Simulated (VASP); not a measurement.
A run of VASP 6.6.1:

The input INCAR:

```
SYSTEM = Ga2Au2O3
ALGO = Fast ; EDIFF = 1E-6
ENCUT = 520 ; GGA = PE
ISIF = 2 ; ISMEAR = 0
LASPH = .TRUE. ; LCHARG = .FALSE.
LREAL = .FALSE. ; LWAVE = .FALSE.
NBANDS = 42 ; NELM = 100
PREC = Accurate ; SIGMA = 0.05
```

Contents of KPOINTS:

```
k-points
0
G
  5 5 2
  0 0 0
```

Contents of POSCAR:

```
Ga2Au2O3
1.0
    3.0488237397      0.0000000000      0.0000000000
   -1.5244118699      2.6403588102      0.0000000000
    0.0000000000      0.0000000000     12.4356072851
Ga Au O
2 2 3
Direct
   -0.0630524488      1.2255186634      0.9952312514
    1.1144732449      0.8434921767      0.4467608113
    0.2084939113      0.8646063524      0.2521184473
    0.6946929671     -0.1755185690      0.7404155494
    0.2697767482      0.8914682319      0.0763734314
    0.7831683657      0.1764597290      0.5083861894
    0.6035582502      0.5628621361      0.9147052282
```

Potentials or basis: VASP PAW PBE potentials, release 64 (Ga_d, Au, O).

The run is started by

```bash
$ cat potpaw_PBE.64/Ga_d/POTCAR potpaw_PBE.64/Au/POTCAR potpaw_PBE.64/O/POTCAR > POTCAR
$ mpirun -np 1 vasp_std > vasp.out
```

Hardware: 1 thread of Intel(R) Xeon(R) Platinum 8488C (Sapphire Rapids), with other jobs on the host.

Problem. How long does it take, and how much memory?

Solution. Run time: 2.5 min on 1 thread of Intel(R) Xeon(R) Platinum 8488C (Sapphire Rapids) (shared host), peak memory 0.27 GiB. Counts: scf iterations 17, k points 26.
